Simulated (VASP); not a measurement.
# YTiGe (P4/nmm) in VASP: single point with r2SCAN

Aim: the single point of YTiGe with r2SCAN.

Everything below comes from runs of VASP 6.6.1. Logs are shortened: lines on timing, memory, paths and dates and some standing lists are left out, and cuts for length are marked.

## 1. The cell of the first run

It takes space group P4/nmm (No. 129, tetragonal). Conventional cell: a = 4.017 Å, b = 4.017 Å, c = 7.573 Å, α = 90.00°, β = 90.00°, γ = 90.00°. Within 4.1 Å of Y (site symmetry 4mm) lie 5 Ge at 2.94 to 3.12 Å and 4 Ti at 3.29 Å and 8 Y at 3.70 to 4.02 Å. Ti (site symmetry -4m2) has 4 Ge at 2.73 Å and 4 Ti at 2.84 Å and 4 Y at 3.29 Å within 3.6 Å. Ge (site symmetry 4mm) has 4 Ti at 2.73 Å and 5 Y at 2.94 to 3.12 Å within 3.6 Å.

## 2. Single point, r2SCAN (20.37 Å³/atom)

POSCAR

```
YTiGe
1.0
    4.0171009626      0.0000000000      0.0000000000
    0.0000000000      4.0171009626      0.0000000000
    0.0000000000      0.0000000000      7.5734318976
Y Ti Ge
2 2 2
Direct
    0.5000000000      0.0000000000      0.6561327640
    0.0000000000      0.5000000000      0.3438672360
    0.0000000000      0.0000000000      0.0000000000
    0.5000000000      0.5000000000      0.0000000000
    0.5000000000      0.0000000000      0.2441917853
    0.0000000000      0.5000000000      0.7558082147
```

INCAR.step1

```
SYSTEM = YTiGe
PREC     = Accurate       ! precision mode
ENCUT    = 520            ! plane-wave cutoff, eV
ISMEAR   = 0              ! smearing method
SIGMA    = 0.1            ! smearing width, eV
LREAL    = .False.        ! projectors in reciprocal space
LASPH    = .True.         ! aspherical terms in the spheres
NELM     = 80             ! most SCF steps
NBANDS   = 46             ! bands
GGA      = PE             ! functional
ALGO     = Normal         ! electronic algorithm
EDIFF    = 1E-4           ! SCF threshold, eV
LWAVE    = .True.         ! write WAVECAR
LCHARG   = .False.        ! write CHGCAR
```

INCAR.step2

```
SYSTEM = YTiGe
PREC     = Accurate       ! precision mode
ENCUT    = 520            ! plane-wave cutoff, eV
EDIFF    = 1E-6           ! SCF threshold, eV
ISMEAR   = 0              ! smearing method
SIGMA    = 0.1            ! smearing width, eV
LREAL    = .False.        ! projectors in reciprocal space
LASPH    = .True.         ! aspherical terms in the spheres
NELM     = 80             ! most SCF steps
ALGO     = Normal         ! electronic algorithm
ISIF     = 2              ! what is computed and relaxed
LWAVE    = .False.        ! write WAVECAR
LCHARG   = .True.         ! write CHGCAR
METAGGA  = R2SCAN         ! meta-GGA
LMIXTAU  = .True.       
LELF     = .True.         ! ELF
LVHAR    = .True.       
NBANDS   = 46             ! bands
ISTART   = 1
```

KPOINTS

```
regular mesh
0
Gamma
  10 10 6
  0 0 0
```

Potentials or basis: VASP PAW PBE potentials, release 64 (Y_sv, Ti_sv, Ge_d).

Command:

```bash
$ cat potpaw_PBE.64/Y_sv/POTCAR potpaw_PBE.64/Ti_sv/POTCAR potpaw_PBE.64/Ge_d/POTCAR > POTCAR
$ cp INCAR.step1 INCAR
$ mpirun -np 1 vasp_std > vasp.out
$ cp INCAR.step2 INCAR
$ mpirun -np 1 vasp_std > vasp.out
```

OUTCAR:

```text
SYSTEM = YTiGe
   PREC = Accurate
   ENCUT = 520
   EDIFF = 1E-6
   ISMEAR = 0
   LREAL = .False.
   LASPH = .True.
   NELM = 80
   ISIF = 2
   METAGGA = R2SCAN
   ISTART = 1

 ion  position               nearest neighbor table
   1  0.500  0.000  0.656-   6 2.94   6 2.94   6 2.94   6 2.94   5 3.12   3 3.29   3 3.29   4 3.29
                             4 3.29   2 3.70   2 3.70   2 3.70   2 3.70
   2  0.000  0.500  0.344-   5 2.94   5 2.94   5 2.94   5 2.94   6 3.12   3 3.29   4 3.29   4 3.29
                             3 3.29   1 3.70   1 3.70   1 3.70   1 3.70
   3  0.000  0.000  0.000-   5 2.73   6 2.73   6 2.73   5 2.73   4 2.84   4 2.84   4 2.84   4 2.84
                             1 3.29   2 3.29   2 3.29   1 3.29
   4  0.500  0.500  0.000-   5 2.73   6 2.73   5 2.73   6 2.73   3 2.84   3 2.84   3 2.84   3 2.84
                             2 3.29   1 3.29   2 3.29   1 3.29
   5  0.500  0.000  0.244-   3 2.73   4 2.73   4 2.73   3 2.73   2 2.94   2 2.94   2 2.94   2 2.94
                             1 3.12
   6  0.000  0.500  0.756-   3 2.73   4 2.73   3 2.73   4 2.73   1 2.94   1 2.94   1 2.94   1 2.94
                             2 3.12

  LATTYP: Found a simple tetragonal cell.
 ALAT       =     4.0171009626
 C/A-ratio  =     1.8852978723

  Lattice vectors:

 A1 = (   4.0171009626,   0.0000000000,   0.0000000000)
 A2 = (   0.0000000000,   4.0171009626,   0.0000000000)
 A3 = (   0.0000000000,   0.0000000000,   7.5734318976)

Analysis of symmetry for initial positions (statically):
=====================================================================
 Subroutine PRICEL returns:
 Original cell was already a primitive cell.

 Routine SETGRP: Setting up the symmetry group for a
 simple tetragonal supercell.

 Subroutine GETGRP returns: Found 16 space group operations
 (whereof  8 operations were pure point group operations)
 out of a pool of 16 trial point group operations.

The static configuration has the point symmetry D_2d.
 The point group associated with its full space group is D_4h.

Analysis of symmetry for dynamics (positions and initial velocities):
=====================================================================
 Subroutine PRICEL returns:
 Original cell was already a primitive cell.

 Routine SETGRP: Setting up the symmetry group for a
 simple tetragonal supercell.

 Subroutine GETGRP returns: Found 16 space group operations
 (whereof  8 operations were pure point group operations)
 out of a pool of 16 trial point group operations.

The dynamic configuration has the point symmetry D_2d.
 The point group associated with its full space group is D_4h.

 Subroutine INISYM returns: Found 16 space group operations
[... 105 lines left out ...]
   EDIFF  = 0.1E-05   stopping-criterion for ELM
   LREAL  =      F    real-space projection
   EDIFFG = 0.1E-04   stopping-criterion for IOM
   NSW    =      0    number of steps for IOM
   IBRION =     -1    ionic relax: 0-MD 1-quasi-New 2-CG
   NFREE  =      0    steps in history (QN), initial steepest desc. (CG)
   ISIF   =      2    stress and relaxation
   ISYM   =      2    0-nonsym 1-usesym 2-fastsym
   POTIM  = 0.5000    time-step for ionic-motion
   TEBEG  =    0.0;   TEEND  =   0.0 temperature during run
   PSTRESS=    0.0 pullay stress
   NELECT =      74.0000    total number of electrons
   NUPDOWN=      -1.0000    fix difference up-down
   EMIN   =  10.00;   EMAX   =-10.00  energy-range for DOS
   EFERMI =   0.00;   METHOD = LEGACY
   ISMEAR =     0;   SIGMA  =   0.10  broadening in eV -4-tet -1-fermi 0-gaus
   EFERMI_NEDOS =   21; number of points for ismear=-14 and -15
   IALGO  =     38    algorithm
   IMIX   =      4    mixing-type and parameters
     AMIX     =   0.40;   BMIX     =  1.00
     AMIX_MAG =   1.60;   BMIX_MAG =  1.00
  volume/ion in A,a.u.               =      20.37       137.46
  Fermi-wavevector in a.u.,A,eV,Ry     =   1.384988  2.617248 26.098582  1.918192
  Thomas-Fermi vector in A             =   2.509440
   LORBIT       =      0    0 simple, 1 ext, 2 COOP (PROOUT), +10 PAW based schemes
   METAGGA = R2SCAN    functional components
   LHFCALC =     F    Hartree Fock is set to
   AEXX    =    0.0000 exact exchange contribution
   IVDW    =     0    specifies the selected vdW correction
   LEPSILON=     F    determine dielectric tensor
   LRPA    =     F    only Hartree local field effects (RPA)
 non-spin polarized calculation
 Gauss-broadening in eV      SIGMA  =   0.10
  energy-cutoff  :      520.00
  volume of cell :      122.21
 maximum number of plane-waves:      3320
 NGX is ok and might be reduce to    30
   NGX = 15   NGY = 15   NGZ = 29

 number of electron      73.9999978 magnetization

 Free energy of the ion-electron system (eV)
  ---------------------------------------------------
  ext. energy  EPLUGINS =         0.00000000
  ---------------------------------------------------
  free energy    TOTEN  =       -98.94913469 eV

  energy without entropy =      -98.92403038  energy(sigma->0) =      -98.93658253

 E-fermi :   6.0754     XC(G=0): -11.8339

 val. band max:        6.0727193987   @ k =   0.4000   0.1000   0.5000
 cond. band min:       6.0776579359   @ k =   0.3000   0.3000   0.3333
 fundamental gap:      0.0049385372
 Fermi energy:         6.0753719039

 k-point     1 :       0.0000    0.0000    0.0000
  band No.  band energies     occupation
      1     -52.9538      2.00000
      2     -52.8429      2.00000
      3     -37.6444      2.00000
      4     -37.6118      2.00000
      5     -28.2894      2.00000
      6     -28.2894      2.00000
[... 1165 lines left out ...]
     45       8.8964      0.00000
     46       9.1881      0.00000

 [... further k-points ...]
[... 5 lines left out ...]
  --------------------------------------------------------------------------------------
  -------------------------------------------------------------------------------------
  Total        2.3655932      2.3655932      2.3590733      0.0000000      0.0000000      0.0000000
  in kB       31.0121893     31.0121893     30.9267152      0.0000000      0.0000000      0.0000000
  external PRESSURE =      30.9836979 kB  Pullay stress =       0.0000000 kB

 VOLUME and BASIS-vectors are now :
 -----------------------------------------------------------------------------
  energy-cutoff  :      520.00
  volume of cell :      122.21
      direct lattice vectors                 reciprocal lattice vectors
     4.017100963  0.000000000  0.000000000     0.248935740  0.000000000  0.000000000
     0.000000000  4.017100963  0.000000000     0.000000000  0.248935740  0.000000000
     0.000000000  0.000000000  7.573431898     0.000000000  0.000000000  0.132040535

 POSITION                                       TOTAL-FORCE (eV/Angst)
 -----------------------------------------------------------------------------------
      2.00855      0.00000      4.96918        -0.000000      0.000000     -0.013700
      0.00000      2.00855      2.60426        -0.000000      0.000000      0.013700
      0.00000      0.00000      0.00000        -0.000000      0.000000      0.000000
      2.00855      2.00855      0.00000        -0.000000     -0.000000      0.000000
      2.00855      0.00000      1.84937        -0.000000     -0.000000      0.027514
      0.00000      2.00855      5.72406         0.000000     -0.000000     -0.027514
 -----------------------------------------------------------------------------------
    total drift:                                0.000000      0.000000      0.000000

  FREE ENERGIE OF THE ION-ELECTRON SYSTEM (eV)
  ---------------------------------------------------
  free  energy   TOTEN  =       -98.9491346911 eV

  energy  without entropy=      -98.9240303770  energy(sigma->0) =      -98.93658253
```

OSZICAR.step1:

```text
N       E                     dE             d eps       ncg     rms          rms(c)
DAV:   1     0.898372895019E+03    0.89837E+03   -0.35329E+04  9348   0.314E+03
DAV:   2     0.114708136244E+03   -0.78366E+03   -0.76176E+03  7736   0.885E+02
DAV:   3    -0.299288857938E+02   -0.14464E+03   -0.14114E+03  9940   0.234E+02
DAV:   4    -0.455190056613E+02   -0.15590E+02   -0.15427E+02 11832   0.747E+01
DAV:   5    -0.462501548614E+02   -0.73115E+00   -0.72965E+00 10874   0.140E+01    0.479E+01
DAV:   6    -0.438197712491E+02    0.24304E+01   -0.36349E+01 10930   0.275E+01    0.209E+01
DAV:   7    -0.462335756855E+02   -0.24138E+01   -0.50219E+01 10976   0.271E+01    0.315E+01
DAV:   8    -0.423723644085E+02    0.38612E+01   -0.93366E+00 10604   0.143E+01    0.156E+01
DAV:   9    -0.421082484686E+02    0.26412E+00   -0.11455E+01 10566   0.892E+00    0.736E+00
DAV:  10    -0.418641127703E+02    0.24414E+00   -0.34574E+00 10716   0.644E+00    0.257E+00
DAV:  11    -0.418199316480E+02    0.44181E-01   -0.26704E-01  9970   0.168E+00    0.975E-01
DAV:  12    -0.418195718539E+02    0.35979E-03   -0.54059E-02 11374   0.158E+00    0.635E-01
DAV:  13    -0.418177540418E+02    0.18178E-02   -0.13606E-02 10484   0.899E-01    0.116E-01
DAV:  14    -0.418178063275E+02   -0.52286E-04   -0.48388E-04  7894   0.154E-01
   1 F= -.41817806E+02 E0= -.41803430E+02  d E =-.287522E-01
```

Wall time 20 min (1 thread of Intel Xeon Platinum 8488C (Sapphire Rapids), shared host); peak memory 0.56 GiB.

Results:

```
Free energy            : -98.9491 eV
Pressure               : 3.1 GPa
Largest force          : 0.028 eV/Å
Band gap on the k mesh : zero (bands 37 and 38 overlap by 0.95 eV)
```

Forces on the atoms (eV/Å):
```
Y    0.000  0.000 -0.014
Y    0.000  0.000  0.014
Ti   0.000  0.000  0.000
Ti   0.000  0.000  0.000
Ge   0.000  0.000  0.028
Ge   0.000  0.000 -0.028
```

Caveat: the cell stands under pressure; the PAW data sets were made with another functional, which shifts forces and pressure a little.
